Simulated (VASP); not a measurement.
# LaPt (Cmcm) in VASP: single point with BLYP

Aim: the single point of LaPt with BLYP.

All numbers are computed with VASP 6.6.1; they aren't measurements. Logs are shortened: lines on timing, memory, paths and dates and some standing lists are left out, and cuts for length are marked.

## Step 1: The cell of the first run

Symmetry: Cmcm, No. 63, orthorhombic system. Conventional cell: a = 4.084 Å, b = 11.647 Å, c = 4.586 Å, α = 90.00°, β = 90.00°, γ = 90.00°. La (site symmetry m2m) has 7 Pt at 3.10 to 3.40 Å and 8 La at 3.90 to 4.08 Å within 4.1 Å. Pt (site symmetry m2m) has 7 La at 3.10 to 3.40 Å and 4 Pt at 3.25 to 4.08 Å within 4.1 Å.

## Step 2: Single point, BLYP

Input file INCAR:

```
SYSTEM = LaPt
  PREC = Accurate
  ENCUT = 520
  EDIFF = 1E-7
  ISMEAR = 0
  SIGMA = 0.1
  LREAL = .FALSE.
  LASPH = .TRUE.
  NELM = 60
  ALGO = Fast
  ISIF = 2
  LWAVE = .FALSE.
  LCHARG = .FALSE.
  GGA = B5
  ALDAX = 1.0
  AGGAX = 1.0
  AGGAC = 1.0
  ALDAC = 0.0
  NBANDS = 29
```

Input file KPOINTS:

```
regular mesh
0
G
  10 10 8
  0 0 0
```

Input file POSCAR:

```
LaPt
1.0
    2.0422110681     -5.8233490798      0.0000000000
    2.0422110681      5.8233490798      0.0000000000
    0.0000000000      0.0000000000      4.5859938489
La Pt
2 2
Direct
    0.8648098183      0.1351901817      0.7500000000
    0.1351901817      0.8648098183      0.2500000000
    0.5987418566      0.4012581434      0.7500000000
    0.4012581434      0.5987418566      0.2500000000
```

Potentials or basis: VASP PAW PBE potentials, release 64 (La, Pt).

On the command line:

```sh
> cat potpaw_PBE.64/La/POTCAR potpaw_PBE.64/Pt/POTCAR > POTCAR
> mpirun -np 1 vasp_std > vasp.out
```

OUTCAR:

```text
SYSTEM = LaPt
   PREC = Accurate
   ENCUT = 520
   EDIFF = 1E-7
   ISMEAR = 0
   LREAL = .FALSE.
   LASPH = .TRUE.
   NELM = 60
   ISIF = 2
   GGA = B5

 ion  position               nearest neighbor table
   1  0.865  0.135  0.750-   3 3.10   4 3.10   4 3.10   4 3.10   4 3.10   3 3.40   3 3.40
   2  0.135  0.865  0.250-   4 3.10   3 3.10   3 3.10   3 3.10   3 3.10   4 3.40   4 3.40
   3  0.599  0.401  0.750-   1 3.10   2 3.10   2 3.10   2 3.10   2 3.10   4 3.25   4 3.25   1 3.40
                             1 3.40
   4  0.401  0.599  0.250-   2 3.10   1 3.10   1 3.10   1 3.10   1 3.10   3 3.25   3 3.25   2 3.40
                             2 3.40

  LATTYP: Found a base centered orthorhombic cell.
 ALAT       =     4.0844221362
 B/A-ratio  =     2.8514922726
 C/A-ratio  =     1.1228011444

  Lattice vectors:

 A1 = (   2.0422110681,  -5.8233490798,   0.0000000000)
 A2 = (   2.0422110681,   5.8233490798,   0.0000000000)
 A3 = (   0.0000000000,   0.0000000000,   4.5859938489)

Analysis of symmetry for initial positions (statically):
=====================================================================
 Subroutine PRICEL returns:
 Original cell was already a primitive cell.

 Routine SETGRP: Setting up the symmetry group for a
 base centered orthorhombic supercell.

 Subroutine GETGRP returns: Found  8 space group operations
 (whereof  4 operations were pure point group operations)
 out of a pool of  8 trial point group operations.

The static configuration has the point symmetry C_2h.
 The point group associated with its full space group is D_2h.

Analysis of symmetry for dynamics (positions and initial velocities):
=====================================================================
 Subroutine PRICEL returns:
 Original cell was already a primitive cell.

 Routine SETGRP: Setting up the symmetry group for a
 base centered orthorhombic supercell.

 Subroutine GETGRP returns: Found  8 space group operations
 (whereof  4 operations were pure point group operations)
 out of a pool of  8 trial point group operations.

The dynamic configuration has the point symmetry C_2h.
 The point group associated with its full space group is D_2h.

 Subroutine INISYM returns: Found  8 space group operations
 (whereof  4 operations are pure point group operations),
 and found     1 'primitive' translations

----------------------------------------------------------------------------------------

                                     Primitive cell

  volume of cell :     109.0779

  direct lattice vectors                    reciprocal lattice vectors
     2.042211068 -5.823349080  0.000000000     0.244832676 -0.085861245  0.000000000
     2.042211068  5.823349080  0.000000000     0.244832676  0.085861245  0.000000000
     0.000000000  0.000000000  4.585993849     0.000000000  0.000000000  0.218055242

  length of vectors
     6.171063162  6.171063162  4.585993849     0.259451715  0.259451715  0.218055242

  position of ions in fractional coordinates (direct lattice)
     0.864809818  0.135190182  0.750000000
     0.135190182  0.864809818  0.250000000
     0.598741857  0.401258143  0.750000000
     0.401258143  0.598741857  0.250000000

  ion indices of the primitive-cell ions
   primitive index   ion index
                 1           1
                 2           2
                 3           3
                 4           4

----------------------------------------------------------------------------------------

 KPOINTS: regular mesh

Automatic generation of k-mesh.
 Grid dimensions read from file:
 generate k-points for:   10   10    8

 Generating k-lattice:

  Cartesian coordinates                     Fractional coordinates (reciprocal lattice)
     0.024483268 -0.008586124  0.000000000     0.100000000 -0.000000000  0.000000000
     0.024483268  0.008586124  0.000000000    -0.000000000  0.100000000  0.000000000
     0.000000000  0.000000000  0.027256905     0.000000000  0.000000000  0.125000000

  Length of vectors
     0.025945171  0.025945171  0.027256905

  Shift w.r.t. Gamma in fractional coordinates (k-lattice)
     0.000000000  0.000000000  0.000000000

 Subroutine IBZKPT returns following result:
 ===========================================

 Found    155 irreducible k-points:

 Following reciprocal coordinates:
            Coordinates               Weight
  0.000000  0.000000  0.000000      1.000000
  0.100000 -0.000000  0.000000      4.000000
  0.200000 -0.000000  0.000000      4.000000
  0.300000 -0.000000  0.000000      4.000000
  0.400000 -0.000000  0.000000      4.000000
  0.500000  0.000000  0.000000      2.000000
[... 16 lines left out ...]
  0.300000  0.300000  0.000000      2.000000
  0.400000  0.300000  0.000000      4.000000
 [... further k-points ...]
   k-points           NKPTS =    155   k-points in BZ     NKDIM =    155   number of bands    NBANDS=     29
   number of dos      NEDOS =    301   number of ions     NIONS =      4
   total plane-waves  NPLWV =  82944
   dimension x,y,z NGX =    48 NGY =   48 NGZ =   36
   dimension x,y,z NGXF=    96 NGYF=   96 NGZF=   72
   ions per type =               2   2
   NGX,Y,Z   is equivalent  to a cutoff of  12.93, 12.93, 13.05 a.u.
   NGXF,Y,Z  is equivalent  to a cutoff of  25.86, 25.86, 26.10 a.u.
 SYSTEM =  LaPt
   PREC   = accura    normal or accurate (medium, high low for compatibility)
   ISTART =      0    job   : 0-new  1-cont  2-samecut
   ICHARG =      2    charge: 1-file 2-atom 10-const
   ISPIN  =      1    spin polarized calculation?
   LNONCOLLINEAR =      F non collinear calculations
   LSORBIT =      F    spin-orbit coupling
   LASPH  =      T    aspherical Exc in radial PAW
   ENCUT  =  520.0 eV  38.22 Ry    6.18 a.u.  11.47 11.47  8.53*2*pi/ulx,y,z
   NELM   =     60;   NELMIN=  2; NELMDL= -5     # of ELM steps
   EDIFF  = 0.1E-06   stopping-criterion for ELM
   LREAL  =      F    real-space projection
   EDIFFG = 0.1E-05   stopping-criterion for IOM
   NSW    =      0    number of steps for IOM
   IBRION =     -1    ionic relax: 0-MD 1-quasi-New 2-CG
   NFREE  =      0    steps in history (QN), initial steepest desc. (CG)
   ISIF   =      2    stress and relaxation
   ISYM   =      2    0-nonsym 1-usesym 2-fastsym
   POTIM  = 0.5000    time-step for ionic-motion
   TEBEG  =    0.0;   TEEND  =   0.0 temperature during run
   PSTRESS=    0.0 pullay stress
   NELECT =      42.0000    total number of electrons
   NUPDOWN=      -1.0000    fix difference up-down
   EMIN   =  10.00;   EMAX   =-10.00  energy-range for DOS
   EFERMI =   0.00;   METHOD = LEGACY
   ISMEAR =     0;   SIGMA  =   0.10  broadening in eV -4-tet -1-fermi 0-gaus
   EFERMI_NEDOS =   21; number of points for ismear=-14 and -15
   IALGO  =     68    algorithm
   IMIX   =      4    mixing-type and parameters
     AMIX     =   0.40;   BMIX     =  1.00
     AMIX_MAG =   1.60;   BMIX_MAG =  1.00
  volume/ion in A,a.u.               =      27.27       184.02
  Fermi-wavevector in a.u.,A,eV,Ry     =   1.191001  2.250666 19.299653  1.418484
  Thomas-Fermi vector in A             =   2.327073
   LORBIT       =      0    0 simple, 1 ext, 2 COOP (PROOUT), +10 PAW based schemes
   GGA     = B5    functional components
   LHFCALC =     F    Hartree Fock is set to
   AEXX    =    0.0000 exact exchange contribution
   IVDW    =     0    specifies the selected vdW correction
   LEPSILON=     F    determine dielectric tensor
   LRPA    =     F    only Hartree local field effects (RPA)
 non-spin polarized calculation
 RMM-DIIS sequential band-by-band and
 Gauss-broadening in eV      SIGMA  =   0.10
  energy-cutoff  :      520.00
  volume of cell :      109.08
 maximum number of plane-waves:      2979
 NGX is ok and might be reduce to    48
   NGX = 23   NGY = 23   NGZ = 17

 number of electron      41.9999998 magnetization

 Free energy of the ion-electron system (eV)
  ---------------------------------------------------
  ext. energy  EPLUGINS =         0.00000000
  ---------------------------------------------------
  free energy    TOTEN  =       -23.50424089 eV

  energy without entropy =      -23.48655474  energy(sigma->0) =      -23.49539782

 E-fermi :   8.8318     XC(G=0):  -9.8538

 val. band max:        8.8227739213   @ k =   0.4000   0.4000   0.0000
 cond. band min:       8.8414735701   @ k =   0.1000  -0.0000   0.5000
 fundamental gap:      0.0186996487
 Fermi energy:         8.8317553676

 k-point     1 :       0.0000    0.0000    0.0000
  band No.  band energies     occupation
      1     -24.0313      2.00000
      2     -23.9406      2.00000
      3      -8.0619      2.00000
      4      -7.8419      2.00000
      5      -7.6031      2.00000
      6      -7.5265      2.00000
[... 21 lines left out ...]
     28      10.6768      0.00000
     29      10.7783      0.00000

 k-point     2 :       0.1000   -0.0000    0.0000
  band No.  band energies     occupation
      1     -24.0269      2.00000
      2     -23.9399      2.00000
      3      -8.0521      2.00000
      4      -7.8375      2.00000
      5      -7.6515      2.00000
      6      -7.5699      2.00000
[... 21 lines left out ...]
     28      10.7006      0.00000
     29      10.7096      0.00000

 k-point     3 :       0.2000   -0.0000    0.0000
  band No.  band energies     occupation
      1     -24.0151      2.00000
      2     -23.9383      2.00000
      3      -8.0289      2.00000
      4      -7.8246      2.00000
      5      -7.7685      2.00000
      6      -7.6715      2.00000
[... 21 lines left out ...]
     28      10.7180      0.00000
     29      10.7727      0.00000

 k-point     4 :       0.3000   -0.0000    0.0000
  band No.  band energies     occupation
      1     -23.9994      2.00000
      2     -23.9374      2.00000
      3      -8.0151      2.00000
      4      -7.9089      2.00000
      5      -7.8049      2.00000
      6      -7.7630      2.00000
[... 597 lines left out ...]
     28      10.5788      0.00000
     29      10.7384      0.00000

 k-point    23 :       0.3000    0.3000    0.0000
  band No.  band energies     occupation
      1     -23.9742      2.00000
      2     -23.9488      2.00000
      3      -8.0987      2.00000
      4      -7.9257      2.00000
      5      -7.7793      2.00000
      6      -7.7452      2.00000
[... 21 lines left out ...]
     28      10.6471      0.00000
     29      10.7661      0.00000

 k-point    24 :       0.4000    0.3000    0.0000
  band No.  band energies     occupation
      1     -23.9764      2.00000
      2     -23.9598      2.00000
      3      -8.0208      2.00000
      4      -7.8443      2.00000
      5      -7.7415      2.00000
      6      -7.7240      2.00000
[... 21 lines left out ...]
     28      10.6381      0.00000
     29      10.6829      0.00000

 [... further k-points ...]

------------------------ aborting loop because EDIFF is reached ----------------------------------------

  FORCE on cell =-STRESS in cart. coord.  units (eV):
  Direction    XX          YY          ZZ          XY          YZ          ZX
  --------------------------------------------------------------------------------------
  -------------------------------------------------------------------------------------
  Total        0.0530275      0.0513784      0.0429644      0.0000000      0.0000000      0.0000000
  in kB        0.7788877      0.7546652      0.6310768      0.0000000      0.0000000      0.0000000
  external PRESSURE =       0.7215432 kB  Pullay stress =       0.0000000 kB

 VOLUME and BASIS-vectors are now :
 -----------------------------------------------------------------------------
  energy-cutoff  :      520.00
  volume of cell :      109.08
      direct lattice vectors                 reciprocal lattice vectors
     2.042211068 -5.823349080  0.000000000     0.244832676 -0.085861245  0.000000000
     2.042211068  5.823349080  0.000000000     0.244832676  0.085861245  0.000000000
     0.000000000  0.000000000  4.585993849     0.000000000  0.000000000  0.218055242

 POSITION                                       TOTAL-FORCE (eV/Angst)
 -----------------------------------------------------------------------------------
      2.04221     -4.24883      3.43950         0.000000      0.002834     -0.000000
      2.04221      4.24883      1.14650         0.000000     -0.002834      0.000000
      2.04221     -1.15002      3.43950         0.000000      0.005675      0.000000
      2.04221      1.15002      1.14650         0.000000     -0.005675     -0.000000
 -----------------------------------------------------------------------------------
    total drift:                               -0.000000     -0.000000      0.000000

  FREE ENERGIE OF THE ION-ELECTRON SYSTEM (eV)
  ---------------------------------------------------
  free  energy   TOTEN  =       -23.5042408933 eV

  energy  without entropy=      -23.4865547405  energy(sigma->0) =      -23.49539782
```

It took 35 min on 1 thread of Intel Xeon Platinum 8375C at 2.90GHz (Ice Lake), shared host; peak memory 0.65 GiB.

What came out:

```
Free energy            : -23.5042 eV
Pressure               : 0.1 GPa
Largest force          : 0.006 eV/Å
Band gap on the k mesh : zero (bands 21 and 22 overlap by 2.11 eV)
```

Forces in eV/Å, atoms in the order of the input:
```
La   0.000  0.003  0.000
La   0.000 -0.003  0.000
Pt   0.000  0.006  0.000
Pt   0.000 -0.006  0.000
```

Caveat: the PAW data sets were made with another functional, which shifts forces and pressure a little; spin-orbit coupling is left out, which moves the levels of the heavy elements.
